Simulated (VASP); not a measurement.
# RbGeCl3 (P1) in VASP: a series of runs

The runs below take RbGeCl3 through single point, with LDA.

Everything below comes from runs of VASP 6.6.1. Logs are shortened: lines on timing, memory, paths and dates and some standing lists are left out, and cuts for length are marked.

### Step 1. The structure

The typed cell holds 20 atoms: a = 9.226 Å, b = 9.226 Å, c = 8.148 Å, α = 100.39°, β = 79.61°, γ = 79.77°.

### Step 2. Single point, LDA

Contents of INCAR:

```
SYSTEM = RbGeCl3
PREC = Accurate
ENCUT = 520
EDIFF = 1E-6
ISMEAR = -1
SIGMA = 0.05
LREAL = Auto
LASPH = .TRUE.
NELM = 100
ALGO = Normal
ISIF = 2
LWAVE = .FALSE.
LCHARG = .FALSE.
NBANDS = 104
```

Contents of KPOINTS:

```
Automatic mesh
0
G
  1 1 1
  0 0 0
```

Contents of POSCAR:

```
RbGeCl3
1.0
   -5.9160000000     -7.0798200000      0.0000000000
    5.9160000000     -7.0798200000      0.0000000000
   -2.2922640000      0.0000000000      7.8186650000
Rb Ge Cl
4 4 12
Direct
    0.7979656137      0.4399754639      0.3251066518
    0.2511501845      0.6013008665      0.6940698956
    0.2648941505      0.9387381453      0.2776560960
    0.6954374914      0.0441293337      0.7214530869
    0.6531364439      0.5704116124      0.8555296844
    0.2847237746      0.4375262261      0.1381949476
    0.1876579651      0.1114315598      0.8758784268
    0.8927409015      0.8680383273      0.1280653411
    0.9605073374      0.2961347807      0.9754862243
    0.0395069979      0.6531518550      0.1626876199
    0.5851906449      0.4151313972      0.6472332553
    0.1680682588      0.3382864226      0.3622229626
    0.3587714479      0.6173691885      0.3300947157
    0.8216151207      0.6449052146      0.6670192418
    0.4608409389      0.7808149224      0.8449140614
    0.5224936652      0.2724982979      0.0379220749
    0.1107267150      0.9180706273      0.6969732045
    0.6646332806      0.8082572731      0.2238745361
    0.9233503654      0.0237782339      0.3562117062
    0.3241158338      0.1991884310      0.6560455014
```

Potentials or basis: VASP PAW LDA potentials, release 64 (Rb_sv, Ge_d, Cl).

The run is started by

```sh
$ cat potpaw_LDA.64/Rb_sv/POTCAR potpaw_LDA.64/Ge_d/POTCAR potpaw_LDA.64/Cl/POTCAR > POTCAR
$ mpirun -np 1 vasp_gam > vasp.out
```

OUTCAR:

```text
SYSTEM = RbGeCl3
   PREC = Accurate
   ENCUT = 520
   EDIFF = 1E-6
   ISMEAR = -1
   LREAL = Auto
   LASPH = .TRUE.
   NELM = 100
   ISIF = 2

 ion  position               nearest neighbor table
   1  0.798  0.440  0.325-   9 2.92  11 3.05  14 3.14  12 3.46  10 3.47  18 3.69  19 3.88  16 4.07
                            13 4.08   5 4.17   2 5.19   4 5.39   3 5.64   4 5.74
   2  0.251  0.601  0.694-  17 2.97  13 2.99  15 3.04  11 3.17  12 3.58  20 3.60  10 3.87  14 3.96
                             5 4.13   6 4.21   3 5.00   1 5.19   3 5.23
   3  0.265  0.939  0.278-  19 3.03  13 3.07  17 3.51  12 3.54  15 3.57  18 3.59  10 3.73  20 3.74
                             8 3.96   7 4.01   2 5.00   2 5.23   4 5.63   1 5.64
   4  0.695  0.044  0.721-  16 3.00  19 3.27  14 3.58  11 3.58  20 3.64  15 3.68  17 3.76   9 4.22
                             1 5.39   3 5.63   1 5.74
   5  0.653  0.570  0.856-  14 2.27  11 2.27  15 2.41   2 4.13   1 4.17
   6  0.285  0.438  0.138-  16 2.35  13 2.35  12 2.36  10 2.69   2 4.21
   7  0.188  0.111  0.876-  20 2.35   9 2.36  17 2.39   3 4.01
   8  0.893  0.868  0.128-  19 2.23  10 2.29  18 2.31   3 3.96
   9  0.961  0.296  0.975-   7 2.36   1 2.92   4 4.22
  10  0.040  0.653  0.163-   8 2.29   6 2.69   1 3.47   3 3.73   2 3.87
  11  0.585  0.415  0.647-   5 2.27   1 3.05   2 3.17   4 3.58
  12  0.168  0.338  0.362-   6 2.36   1 3.46   3 3.54   2 3.58
  13  0.359  0.617  0.330-   6 2.35   2 2.99   3 3.07   1 4.08
  14  0.822  0.645  0.667-   5 2.27   1 3.14   4 3.58   2 3.96
  15  0.461  0.781  0.845-   5 2.41   2 3.04   3 3.57   4 3.68
  16  0.522  0.272  0.038-   6 2.35   4 3.00   1 4.07
  17  0.111  0.918  0.697-   7 2.39   2 2.97   3 3.51   4 3.76
  18  0.665  0.808  0.224-   8 2.31   3 3.59   1 3.69
  19  0.923  0.024  0.356-   8 2.23   3 3.03   4 3.27   1 3.88
  20  0.324  0.199  0.656-   7 2.35   2 3.60   4 3.64   3 3.74

  LATTYP: Found a base centered monoclinic cell.
 ALAT       =    11.8320000000
 B/A-ratio  =     1.1967241379
 C/A-ratio  =     0.6886207084
 COS(beta)  =    -0.2813367033

  Lattice vectors:

 A1 = (   5.9160000000,  -7.0798200000,   0.0000000000)
 A2 = (   5.9160000000,   7.0798200000,   0.0000000000)
 A3 = (  -2.2922640000,   0.0000000000,   7.8186650000)

Analysis of symmetry for initial positions (statically):
=====================================================================
 Subroutine PRICEL returns:
 Original cell was already a primitive cell.

 Routine SETGRP: Setting up the symmetry group for a
 base centered monoclinic supercell.

 Subroutine GETGRP returns: Found  1 space group operations
 (whereof  1 operations were pure point group operations)
 out of a pool of  4 trial point group operations.

The static configuration has the point symmetry C_1 .

Analysis of symmetry for dynamics (positions and initial velocities):
=====================================================================
 Subroutine PRICEL returns:
 Original cell was already a primitive cell.

 Routine SETGRP: Setting up the symmetry group for a
 base centered monoclinic supercell.

 Subroutine GETGRP returns: Found  1 space group operations
 (whereof  1 operations were pure point group operations)
 out of a pool of  4 trial point group operations.

The dynamic configuration has the point symmetry C_1 .

 Subroutine INISYM returns: Found  1 space group operations
 (whereof  1 operations are pure point group operations),
 and found     1 'primitive' translations

----------------------------------------------------------------------------------------

                                     Primitive cell

  volume of cell :     654.9573

  direct lattice vectors                    reciprocal lattice vectors
    -5.916000000 -7.079820000  0.000000000    -0.084516565 -0.070623264 -0.024778435
     5.916000000 -7.079820000  0.000000000     0.084516565 -0.070623264  0.024778435
    -2.292264000  0.000000000  7.818665000     0.000000000  0.000000000  0.127899072

  length of vectors
     9.226207630  9.226207630  8.147760222     0.112892277  0.112892277  0.127899072

  position of ions in fractional coordinates (direct lattice)
     0.797965614  0.439975464  0.325106652
     0.251150184  0.601300866  0.694069896
     0.264894150  0.938738145  0.277656096
     0.695437491  0.044129334  0.721453087
     0.653136444  0.570411612  0.855529684
     0.284723775  0.437526226  0.138194948
[... 12 lines left out ...]
     0.923350365  0.023778234  0.356211706
     0.324115834  0.199188431  0.656045501

  ion indices of the primitive-cell ions
   primitive index   ion index
                 1           1
                 2           2
                 3           3
                 4           4
                 5           5
                 6           6
[... 12 lines left out ...]
                19          19
                20          20

----------------------------------------------------------------------------------------

 KPOINTS: Automatic mesh

Automatic generation of k-mesh.
 Grid dimensions read from file:
 generate k-points for:    1    1    1

 Generating k-lattice:

  Cartesian coordinates                     Fractional coordinates (reciprocal lattice)
    -0.084516565 -0.070623264 -0.024778435     1.000000000  0.000000000  0.000000000
     0.084516565 -0.070623264  0.024778435     0.000000000  1.000000000  0.000000000
     0.000000000  0.000000000  0.127899072     0.000000000  0.000000000  1.000000000

  Length of vectors
     0.112892277  0.112892277  0.127899072

  Shift w.r.t. Gamma in fractional coordinates (k-lattice)
     0.000000000  0.000000000  0.000000000

 Subroutine IBZKPT returns following result:
 ===========================================

 Found      1 irreducible k-points:

 Following reciprocal coordinates:
            Coordinates               Weight
  0.000000  0.000000  0.000000      1.000000
   k-points           NKPTS =      1   k-points in BZ     NKDIM =      1   number of bands    NBANDS=    104
   number of dos      NEDOS =    301   number of ions     NIONS =     20
   total plane-waves  NPLWV = 313600
   dimension x,y,z NGX =    70 NGY =   70 NGZ =   64
   dimension x,y,z NGXF=   140 NGYF=  140 NGZF=  128
   ions per type =               4   4  12
   NGX,Y,Z   is equivalent  to a cutoff of  12.61, 12.61, 13.06 a.u.
   NGXF,Y,Z  is equivalent  to a cutoff of  25.23, 25.23, 26.12 a.u.
 SYSTEM =  RbGeCl3
   PREC   = accura    normal or accurate (medium, high low for compatibility)
   ISTART =      0    job   : 0-new  1-cont  2-samecut
   ICHARG =      2    charge: 1-file 2-atom 10-const
   ISPIN  =      1    spin polarized calculation?
   LNONCOLLINEAR =      F non collinear calculations
   LSORBIT =      F    spin-orbit coupling
   LASPH  =      T    aspherical Exc in radial PAW
   ENCUT  =  520.0 eV  38.22 Ry    6.18 a.u.  17.15 17.15 15.15*2*pi/ulx,y,z
   NELM   =    100;   NELMIN=  2; NELMDL= -5     # of ELM steps
   EDIFF  = 0.1E-05   stopping-criterion for ELM
   LREAL  =      T    real-space projection
   EDIFFG = 0.1E-04   stopping-criterion for IOM
   NSW    =      0    number of steps for IOM
   IBRION =     -1    ionic relax: 0-MD 1-quasi-New 2-CG
   NFREE  =      0    steps in history (QN), initial steepest desc. (CG)
   ISIF   =      2    stress and relaxation
   ISYM   =      2    0-nonsym 1-usesym 2-fastsym
   POTIM  = 0.5000    time-step for ionic-motion
   TEBEG  =    0.0;   TEEND  =   0.0 temperature during run
   PSTRESS=    0.0 pullay stress
   NELECT =     176.0000    total number of electrons
   NUPDOWN=      -1.0000    fix difference up-down
   EMIN   =  10.00;   EMAX   =-10.00  energy-range for DOS
   EFERMI =   0.00;   METHOD = LEGACY
   ISMEAR =    -1;   SIGMA  =   0.05  broadening in eV -4-tet -1-fermi 0-gaus
   EFERMI_NEDOS =   21; number of points for ismear=-14 and -15
   IALGO  =     38    algorithm
   IMIX   =      4    mixing-type and parameters
     AMIX     =   0.40;   BMIX     =  1.00
     AMIX_MAG =   1.60;   BMIX_MAG =  1.00
  volume/ion in A,a.u.               =      32.75       220.99
  Fermi-wavevector in a.u.,A,eV,Ry     =   1.056432  1.996366 15.184752  1.116048
  Thomas-Fermi vector in A             =   2.191667
   LORBIT       =      0    0 simple, 1 ext, 2 COOP (PROOUT), +10 PAW based schemes
   GGA     = CA    functional components
   LHFCALC =     F    Hartree Fock is set to
   AEXX    =    0.0000 exact exchange contribution
   IVDW    =     0    specifies the selected vdW correction
   LEPSILON=     F    determine dielectric tensor
   LRPA    =     F    only Hartree local field effects (RPA)
 non-spin polarized calculation
  energy-cutoff  :      520.00
  volume of cell :      654.96
 maximum number of plane-waves:      8813
 NGX is ok and might be reduce to    70
   NGX = 35   NGY = 35   NGZ = 31

 number of electron     175.9999997 magnetization

 Free energy of the ion-electron system (eV)
  ---------------------------------------------------
  ext. energy  EPLUGINS =         0.00000000
  ---------------------------------------------------
  free energy    TOTEN  =       -76.16769385 eV

  energy without entropy =      -76.16769385  energy(sigma->0) =      -76.16769385

 E-fermi :   0.9742     XC(G=0):  -8.0136

 val. band max:       -0.2988029543   @ k =   0.0000   0.0000   0.0000
 cond. band min:       2.9468393846   @ k =   0.0000   0.0000   0.0000
 fundamental gap:      3.2456423389
 Fermi energy:         0.9741895475

 k-point     1 :       0.0000    0.0000    0.0000
  band No.  band energies     occupation
      1     -25.7075      2.00000
      2     -25.5749      2.00000
      3     -25.3366      2.00000
      4     -25.2304      2.00000
      5     -24.3204      2.00000
      6     -24.3114      2.00000
[... 92 lines left out ...]
     99       4.8881      0.00000
    100       5.0271      0.00000
 [bands above 100 left out]

------------------------ aborting loop because EDIFF is reached ----------------------------------------

  FORCE on cell =-STRESS in cart. coord.  units (eV):
  Direction    XX          YY          ZZ          XY          YZ          ZX
  --------------------------------------------------------------------------------------
  -------------------------------------------------------------------------------------
  Total        0.8616421     -3.6721660      0.1984131      0.5673338     -1.0568919     -0.0192237
  in kB        2.1077762     -8.9829690      0.4853644      1.3878300     -2.5854026     -0.0470256
  external PRESSURE =      -2.1299428 kB  Pullay stress =       0.0000000 kB

 VOLUME and BASIS-vectors are now :
 -----------------------------------------------------------------------------
  energy-cutoff  :      520.00
  volume of cell :      654.96
      direct lattice vectors                 reciprocal lattice vectors
    -5.916000000 -7.079820000  0.000000000    -0.084516565 -0.070623264 -0.024778435
     5.916000000 -7.079820000  0.000000000     0.084516565 -0.070623264  0.024778435
    -2.292264000  0.000000000  7.818665000     0.000000000  0.000000000  0.127899072

 POSITION                                       TOTAL-FORCE (eV/Angst)
 -----------------------------------------------------------------------------------
     -2.86310     -8.76440      2.54190         0.193350     -0.119165      0.089901
      0.48050     -6.03520      5.42670        -0.298751      0.683349      0.124008
      3.35000     -8.52150      2.17090        -0.123557     -0.454706      0.019763
     -5.50690     -5.23600      5.64080        -0.140605      0.125950     -0.183433
     -2.45050     -8.66250      6.68910         0.351004     -0.177077      0.550924
      0.58720     -5.11340      1.08050        -0.304604      0.246980      0.069897
[... 12 lines left out ...]
     -6.13840     -6.70550      2.78510         0.391461     -0.241223      0.839397
     -2.24290     -3.70490      5.12940        -0.026825      0.550142      0.429823
 -----------------------------------------------------------------------------------
    total drift:                               -0.001951     -0.002633     -0.000927

  FREE ENERGIE OF THE ION-ELECTRON SYSTEM (eV)
  ---------------------------------------------------
  free  energy   TOTEN  =       -76.1676938462 eV

  energy  without entropy=      -76.1676938462  energy(sigma->0) =      -76.16769385
```

Run time: 69 s. Hardware: 1 thread of AMD EPYC 7R13 (Zen 3), shared host; peak memory 0.43 GiB.

Results:

```yaml
Free_energy: -76.1677 eV
Pressure: -0.2 GPa
Largest_force: 1.243 eV/Å
Band_gap_on_the_k_mesh: 3.25 eV, direct
```

Forces in eV/Å, atoms in the order of the input:
```
Rb   0.193 -0.119  0.090
Rb  -0.299  0.683  0.124
Rb  -0.124 -0.455  0.020
Rb  -0.141  0.126 -0.183
Ge   0.351 -0.177  0.551
Ge  -0.305  0.247  0.070
Ge  -0.041 -0.134 -0.110
Ge   0.424  0.435 -1.085
Cl  -0.416  0.085 -0.846
Cl   0.380  0.028  0.104
Cl  -0.180  0.480 -0.226
Cl   0.002 -0.094 -0.348
Cl  -0.356 -0.061 -0.385
Cl  -0.127 -0.532 -0.092
Cl  -0.090 -0.141  0.307
Cl  -0.252 -0.169  0.408
Cl   0.686 -0.452  0.128
Cl  -0.071 -0.061  0.205
Cl   0.391 -0.241  0.839
Cl  -0.027  0.550  0.430
```

Stress tensor (GPa, compression positive):
```
 0.21  0.14  0.00
 0.14 -0.90 -0.26
 0.00 -0.26  0.05
```

Caveat: the k mesh is coarse (spacing up to 0.80 Å⁻¹), so the values aren't converged; an odd mesh through Γ misses points on the zone boundary, where band edges often lie; forces of over 1 eV/Å show positions far from the minimum, so gaps and moduli don't describe the material at rest.

### Step 3. Single point, LDA

Contents of INCAR:

```
  ALGO = Normal
  EDIFF = 1E-6
  ENCUT = 520
  GGA = CA
  ISIF = 2
  ISMEAR = -1
  LASPH = T
  LCHARG = F
  LREAL = Auto
  LWAVE = F
  NBANDS = 104
  NELM = 100
  PREC = Accurate
  SIGMA = 0.05
```

Contents of KPOINTS:

```
k-points
0
Gamma
  1 1 1
```

Contents of POSCAR:

```
RbGeCl3
1.0
   -5.9160000000     -7.0798200000      0.0000000000
    5.9160000000     -7.0798200000      0.0000000000
   -2.2922640000      0.0000000000      7.8186650000
Rb Ge Cl
4 4 12
Direct
    0.7944054139      0.4436062870      0.3233800144
    0.2387857600      0.5903172398      0.6879051603
    0.2738091771      0.9616177123      0.2813267994
    0.6859236720      0.0201253518      0.7190869541
    0.6437029872      0.5881503650      0.8686393393
    0.3131470080      0.3883397530      0.1098653031
    0.1926858423      0.1250340997      0.9025453834
    0.8736616876      0.8792218603      0.1073584813
    0.9710362941      0.2849137160      0.9389838291
    0.0029110229      0.6596623193      0.1811050864
    0.5745844718      0.4067681615      0.6682470729
    0.2543692862      0.2864354235      0.3407998680
    0.3927333347      0.5873198305      0.2639197357
    0.8489141030      0.6662232875      0.7311989962
    0.4426210290      0.8171991359      0.8950121280
    0.5672179900      0.2829589919      0.0552396093
    0.0851510898      0.9712034502      0.7108630438
    0.6570763276      0.7968306927      0.1804272213
    0.8737968700      0.0199829153      0.3506736764
    0.2991355124      0.2221630517      0.6790801243
```

Potentials or basis: VASP PAW LDA potentials, release 64 (Rb_sv, Ge_d, Cl).

The run is started by

```sh
$ cat potpaw_LDA.64/Rb_sv/POTCAR potpaw_LDA.64/Ge_d/POTCAR potpaw_LDA.64/Cl/POTCAR > POTCAR
$ mpirun -np 1 vasp_gam > vasp.out
```

Run time: 70 s. Hardware: 1 thread of AMD EPYC 7R13 (Zen 3), shared host; peak memory 0.43 GiB.

Results (log left out):

| Quantity | Value |
| --- | --- |
| Free energy | -76.0882 eV |
| Pressure | -0.4 GPa |
| Largest force | 1.602 eV/Å |
| Band gap on the k mesh | 3.06 eV, direct |

Forces on the atoms (eV/Å):
```
Rb   0.127  0.075 -0.081
Rb   0.101  0.037 -0.045
Rb  -0.391  0.486  0.158
Rb  -0.010 -0.060  0.113
Ge   0.158  0.289  0.949
Ge  -0.020 -0.312 -0.187
Ge   0.323  0.114 -0.610
Ge  -0.768  0.650 -1.247
Cl   0.682 -0.063  0.664
Cl   0.051 -0.370 -0.286
Cl   0.138 -0.379 -0.377
Cl   0.400 -0.078  0.310
Cl   0.444 -0.104  0.283
Cl   0.139 -0.034 -0.469
Cl  -0.384  0.136 -0.600
Cl  -0.655  0.163 -0.372
Cl  -0.661  0.145 -0.112
Cl   0.295  0.147  0.461
Cl   0.358 -0.830  1.291
Cl  -0.328 -0.011  0.157
```

Stress tensor (GPa, compression positive):
```
-0.56 -0.25  0.53
-0.25 -0.84 -0.15
 0.53 -0.15  0.29
```

Levels at points of the mesh, in eV from the valence-band top:
| k point | band 84 | band 85 | band 86 | band 87 | band 88 | band 89 | band 90 | band 91 | band 92 | band 93 |
| --- | --- | --- | --- | --- | --- | --- | --- | --- | --- | --- |
| (0.00, 0.00, 0.00) | -0.89 | -0.78 | -0.47 | -0.36 | 0.00 | 3.06 | 3.44 | 3.63 | 3.85 | 3.94 |

Caveat: the k mesh is coarse (spacing up to 0.80 Å⁻¹), so the values aren't converged; an odd mesh through Γ misses points on the zone boundary, where band edges often lie; forces of over 1 eV/Å show positions far from the minimum, so gaps and moduli don't describe the material at rest.

[end of part 1 of 2]
